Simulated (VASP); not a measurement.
# MgH2S2 (P-3m1) in VASP: single point with PBE

Aim: the single point of MgH2S2 with PBE.

Everything below comes from runs of VASP 6.6.1. Logs are shortened: lines on timing, memory, paths and dates and some standing lists are left out, and cuts for length are marked.

### 1 The structure

The structure is trigonal, space group P-3m1 (No. 164). Conventional cell: a = 4.003 Å, b = 4.003 Å, c = 6.238 Å, α = 90.00°, β = 90.00°, γ = 120.00°. S (site symmetry 3m) has 1 H at 1.35 Å as nearest neighbours. Around Mg (site symmetry -3m) lie 6 S at 2.62 Å. Around H (site symmetry 3m) lie 1 S at 1.35 Å.

The cell comes from a database or a generator and needn't be the stable form of this composition.

### 2 Single point, PBE

File INCAR:

```
PREC = Accurate
ENCUT = 520
EDIFF = 1E-6
ISMEAR = 0
SIGMA = 0.01
LREAL = False
LASPH = True
NELM = 80
ALGO = Normal
ISIF = 2
LWAVE = False
LCHARG = True
GGA = PE
LELF = True
LVHAR = True
NBANDS = 16
```

File KPOINTS:

```
regular mesh
0
Gamma
  7 7 4
```

File POSCAR:

```
MgH2S2
1.0
    4.0031735423      0.0000000000      0.0000000000
   -2.0015867712      3.4668499834      0.0000000000
    0.0000000000      0.0000000000      6.2381639530
S Mg H
2 1 2
Direct
    0.6666666667      0.3333333333      0.8018513858
    0.3333333333      0.6666666667      0.1981486142
    0.0000000000      0.0000000000      0.0000000000
    0.6666666667      0.3333333333      0.5850253997
    0.3333333333      0.6666666667      0.4149746003
```

Potentials or basis: VASP PAW PBE potentials, release 64 (S, Mg, H).

Run with:

```sh
$ cat potpaw_PBE.64/S/POTCAR potpaw_PBE.64/Mg/POTCAR potpaw_PBE.64/H/POTCAR > POTCAR
$ mpirun -np 1 vasp_std > vasp.out
```

OUTCAR:

```text
PREC = Accurate
   ENCUT = 520
   EDIFF = 1E-6
   ISMEAR = 0
   LREAL = False
   LASPH = True
   NELM = 80
   ISIF = 2
   GGA = PE

 ion  position               nearest neighbor table
   1  0.667  0.333  0.802-   4 1.35   3 2.62   3 2.62   3 2.62
   2  0.333  0.667  0.198-   5 1.35   3 2.62   3 2.62   3 2.62
   3  0.000  0.000  0.000-   1 2.62   2 2.62   1 2.62   2 2.62   1 2.62   2 2.62
   4  0.667  0.333  0.585-   1 1.35
   5  0.333  0.667  0.415-   2 1.35

  LATTYP: Found a hexagonal cell.
 ALAT       =     4.0031735423
 C/A-ratio  =     1.5583046518

  Lattice vectors:

 A1 = (   4.0031735423,   0.0000000000,   0.0000000000)
 A2 = (  -2.0015867712,   3.4668499834,   0.0000000000)
 A3 = (   0.0000000000,   0.0000000000,   6.2381639530)

Analysis of symmetry for initial positions (statically):
=====================================================================
 Subroutine PRICEL returns:
 Original cell was already a primitive cell.

 Routine SETGRP: Setting up the symmetry group for a
 hexagonal supercell.

 Subroutine GETGRP returns: Found 12 space group operations
 (whereof 12 operations were pure point group operations)
 out of a pool of 24 trial point group operations.

The static configuration has the point symmetry D_3d.

Analysis of symmetry for dynamics (positions and initial velocities):
=====================================================================
 Subroutine PRICEL returns:
 Original cell was already a primitive cell.

 Routine SETGRP: Setting up the symmetry group for a
 hexagonal supercell.

 Subroutine GETGRP returns: Found 12 space group operations
 (whereof 12 operations were pure point group operations)
 out of a pool of 24 trial point group operations.

The dynamic configuration has the point symmetry D_3d.

 Subroutine INISYM returns: Found 12 space group operations
 (whereof 12 operations are pure point group operations),
 and found     1 'primitive' translations

----------------------------------------------------------------------------------------

                                     Primitive cell

  volume of cell :      86.5757

  direct lattice vectors                    reciprocal lattice vectors
     4.003173542  0.000000000  0.000000000     0.249801811  0.144223143  0.000000000
    -2.001586771  3.466849983  0.000000000     0.000000000  0.288446285  0.000000000
     0.000000000  0.000000000  6.238163953     0.000000000  0.000000000  0.160303578

  length of vectors
     4.003173542  4.003173542  6.238163953     0.288446285  0.288446285  0.160303578

  position of ions in fractional coordinates (direct lattice)
     0.666666667  0.333333333  0.801851386
     0.333333333  0.666666667  0.198148614
     0.000000000  0.000000000  0.000000000
     0.666666667  0.333333333  0.585025400
     0.333333333  0.666666667  0.414974600

  ion indices of the primitive-cell ions
   primitive index   ion index
                 1           1
                 2           2
                 3           3
                 4           4
                 5           5

----------------------------------------------------------------------------------------

 KPOINTS: regular mesh

Automatic generation of k-mesh.
 Grid dimensions read from file:
 generate k-points for:    7    7    4

 Generating k-lattice:

  Cartesian coordinates                     Fractional coordinates (reciprocal lattice)
     0.035685973  0.020603306  0.000000000     0.142857143  0.000000000  0.000000000
     0.000000000  0.041206612  0.000000000     0.000000000  0.142857143  0.000000000
     0.000000000  0.000000000  0.040075894     0.000000000  0.000000000  0.250000000

  Length of vectors
     0.041206612  0.041206612  0.040075894

  Shift w.r.t. Gamma in fractional coordinates (k-lattice)
     0.000000000  0.000000000  0.000000000

 Subroutine IBZKPT returns following result:
 ===========================================

 Found     28 irreducible k-points:

 Following reciprocal coordinates:
            Coordinates               Weight
  0.000000  0.000000  0.000000      1.000000
  0.142857  0.000000  0.000000      6.000000
  0.285714  0.000000  0.000000      6.000000
  0.428571 -0.000000  0.000000      6.000000
  0.142857  0.142857  0.000000      6.000000
  0.285714  0.142857  0.000000     12.000000
[... 16 lines left out ...]
  0.285714  0.000000  0.500000      6.000000
  0.428571 -0.000000  0.500000      6.000000
 [... further k-points ...]
   k-points           NKPTS =     28   k-points in BZ     NKDIM =     28   number of bands    NBANDS=     16
   number of dos      NEDOS =    301   number of ions     NIONS =      5
   total plane-waves  NPLWV =  43200
   dimension x,y,z NGX =    30 NGY =   30 NGZ =   48
   dimension x,y,z NGXF=    60 NGYF=   60 NGZF=   96
   ions per type =               2   1   2
   NGX,Y,Z   is equivalent  to a cutoff of  12.46, 12.46, 12.79 a.u.
   NGXF,Y,Z  is equivalent  to a cutoff of  24.92, 24.92, 25.58 a.u.
 SYSTEM =  unknown system
   PREC   = accura    normal or accurate (medium, high low for compatibility)
   ISTART =      0    job   : 0-new  1-cont  2-samecut
   ICHARG =      2    charge: 1-file 2-atom 10-const
   ISPIN  =      1    spin polarized calculation?
   LNONCOLLINEAR =      F non collinear calculations
   LSORBIT =      F    spin-orbit coupling
   LASPH  =      T    aspherical Exc in radial PAW
   ENCUT  =  520.0 eV  38.22 Ry    6.18 a.u.   7.44  7.44 11.60*2*pi/ulx,y,z
   NELM   =     80;   NELMIN=  2; NELMDL= -5     # of ELM steps
   EDIFF  = 0.1E-05   stopping-criterion for ELM
   LREAL  =      F    real-space projection
   EDIFFG = 0.1E-04   stopping-criterion for IOM
   NSW    =      0    number of steps for IOM
   IBRION =     -1    ionic relax: 0-MD 1-quasi-New 2-CG
   NFREE  =      0    steps in history (QN), initial steepest desc. (CG)
   ISIF   =      2    stress and relaxation
   ISYM   =      2    0-nonsym 1-usesym 2-fastsym
   POTIM  = 0.5000    time-step for ionic-motion
   TEBEG  =    0.0;   TEEND  =   0.0 temperature during run
   PSTRESS=    0.0 pullay stress
   NELECT =      16.0000    total number of electrons
   NUPDOWN=      -1.0000    fix difference up-down
   EMIN   =  10.00;   EMAX   =-10.00  energy-range for DOS
   EFERMI =   0.00;   METHOD = LEGACY
   ISMEAR =     0;   SIGMA  =   0.01  broadening in eV -4-tet -1-fermi 0-gaus
   EFERMI_NEDOS =   21; number of points for ismear=-14 and -15
   IALGO  =     38    algorithm
   IMIX   =      4    mixing-type and parameters
     AMIX     =   0.40;   BMIX     =  1.00
     AMIX_MAG =   1.60;   BMIX_MAG =  1.00
  volume/ion in A,a.u.               =      17.32       116.85
  Fermi-wavevector in a.u.,A,eV,Ry     =   0.932501  1.762172 11.831062  0.869559
  Thomas-Fermi vector in A             =   2.059106
   LORBIT       =      0    0 simple, 1 ext, 2 COOP (PROOUT), +10 PAW based schemes
   GGA     = PE    functional components
   LHFCALC =     F    Hartree Fock is set to
   AEXX    =    0.0000 exact exchange contribution
   IVDW    =     0    specifies the selected vdW correction
   LEPSILON=     F    determine dielectric tensor
   LRPA    =     F    only Hartree local field effects (RPA)
 non-spin polarized calculation
 Gauss-broadening in eV      SIGMA  =   0.01
  energy-cutoff  :      520.00
  volume of cell :       86.58
 maximum number of plane-waves:      2376
 NGX is ok and might be reduce to    30
   NGX = 15   NGY = 15   NGZ = 23

 number of electron      16.0000004 magnetization

 Free energy of the ion-electron system (eV)
  ---------------------------------------------------
  ext. energy  EPLUGINS =         0.00000000
  ---------------------------------------------------
  free energy    TOTEN  =       -19.68611867 eV

  energy without entropy =      -19.68611867  energy(sigma->0) =      -19.68611867

 E-fermi :   0.7197     XC(G=0):  -7.9947

 val. band max:        0.6272173458   @ k =   0.1429   0.0000   0.0000
 cond. band min:       4.1434648049   @ k =   0.0000   0.0000   0.0000
 fundamental gap:      3.5162474591
 Fermi energy:         0.7197477151

 k-point     1 :       0.0000    0.0000    0.0000
  band No.  band energies     occupation
      1     -12.0216      2.00000
      2     -11.0254      2.00000
      3      -5.3645      2.00000
      4      -2.4593      2.00000
      5      -0.0437      2.00000
      6      -0.0437      2.00000
[... 8 lines left out ...]
     15       9.6885      0.00000
     16      10.1281      0.00000

 k-point     2 :       0.1429    0.0000    0.0000
  band No.  band energies     occupation
      1     -11.9290      2.00000
      2     -11.0127      2.00000
      3      -5.2450      2.00000
      4      -2.5706      2.00000
      5      -0.6209      2.00000
      6      -0.2516      2.00000
[... 8 lines left out ...]
     15       9.6845      0.00000
     16       9.7931      0.00000

 k-point     3 :       0.2857    0.0000    0.0000
  band No.  band energies     occupation
      1     -11.6903      2.00000
      2     -11.0055      2.00000
      3      -4.9105      2.00000
      4      -2.9404      2.00000
      5      -1.5780      2.00000
      6      -0.7167      2.00000
[... 8 lines left out ...]
     15       9.7800      0.00000
     16      10.4950      0.00000

 k-point     4 :       0.4286   -0.0000    0.0000
  band No.  band energies     occupation
      1     -11.4307      2.00000
      2     -11.0573      2.00000
      3      -4.4548      2.00000
      4      -3.5199      2.00000
      5      -2.0970      2.00000
      6      -1.1986      2.00000
[... 8 lines left out ...]
     15      10.0499      0.00000
     16      12.1746      0.00000
[... 324 lines left out ...]
 k-point    22 :       0.1429    0.0000    0.5000
  band No.  band energies     occupation
      1     -11.7224      2.00000
      2     -11.3004      2.00000
      3      -4.5762      2.00000
      4      -3.4536      2.00000
      5      -0.4875      2.00000
      6      -0.1806      2.00000
[... 8 lines left out ...]
     15       9.1952      0.00000
     16       9.6813      0.00000

 k-point    23 :       0.2857    0.0000    0.5000
  band No.  band energies     occupation
      1     -11.5223      2.00000
      2     -11.2146      2.00000
      3      -4.5011      2.00000
      4      -3.6390      2.00000
      5      -1.2744      2.00000
      6      -0.5372      2.00000
[... 8 lines left out ...]
     15       9.6144      0.00000
     16      10.3754      0.00000

 k-point    24 :       0.4286   -0.0000    0.5000
  band No.  band energies     occupation
      1     -11.3245      2.00000
      2     -11.1678      2.00000
      3      -4.3404      2.00000
      4      -3.9984      2.00000
      5      -1.6718      2.00000
      6      -0.9704      2.00000
[... 8 lines left out ...]
     15      10.4102      0.00000
     16      10.9007      0.00000

 [... further k-points ...]
[... 5 lines left out ...]
  --------------------------------------------------------------------------------------
  -------------------------------------------------------------------------------------
  Total       -0.1030308     -0.1030308     -0.2540650      0.0000000      0.0000000     -0.0000000
  in kB       -1.9066963     -1.9066963     -4.7017465      0.0000000      0.0000000     -0.0000000
  external PRESSURE =      -2.8383797 kB  Pullay stress =       0.0000000 kB

 VOLUME and BASIS-vectors are now :
 -----------------------------------------------------------------------------
  energy-cutoff  :      520.00
  volume of cell :       86.58
      direct lattice vectors                 reciprocal lattice vectors
     4.003173542  0.000000000  0.000000000     0.249801811  0.144223143  0.000000000
    -2.001586771  3.466849983  0.000000000     0.000000000  0.288446285  0.000000000
     0.000000000  0.000000000  6.238163953     0.000000000  0.000000000  0.160303578

 POSITION                                       TOTAL-FORCE (eV/Angst)
 -----------------------------------------------------------------------------------
      2.00159      1.15562      5.00208         0.000000     -0.000000     -0.058517
     -0.00000      2.31123      1.23608        -0.000000      0.000000      0.058517
      0.00000      0.00000      0.00000         0.000000      0.000000      0.000000
      2.00159      1.15562      3.64948         0.000000      0.000000      0.073610
     -0.00000      2.31123      2.58868         0.000000      0.000000     -0.073610
 -----------------------------------------------------------------------------------
    total drift:                                0.000000     -0.000000     -0.000000

  FREE ENERGIE OF THE ION-ELECTRON SYSTEM (eV)
  ---------------------------------------------------
  free  energy   TOTEN  =       -19.6861186724 eV

  energy  without entropy=      -19.6861186724  energy(sigma->0) =      -19.68611867
```

It took 16 s on 1 thread of Intel Xeon 6975P-C (Granite Rapids), shared host; peak memory 0.21 GiB.

Results:

| Quantity | Value |
| --- | --- |
| Free energy | -19.6861 eV |
| Pressure | -0.3 GPa |
| Largest force | 0.074 eV/Å |
| Band gap on the k mesh | 3.52 eV, indirect (least direct gap 3.54 eV) |

Forces in eV/Å, atoms in the order of the input:
```
S    0.000  0.000 -0.059
S    0.000  0.000  0.059
Mg   0.000  0.000  0.000
H    0.000  0.000  0.074
H    0.000  0.000 -0.074
```

Stress tensor (GPa, compression positive):
```
-0.19  0.00  0.00
 0.00 -0.19  0.00
 0.00  0.00 -0.47
```

Caveat: an odd mesh through Γ misses points on the zone boundary, where band edges often lie.
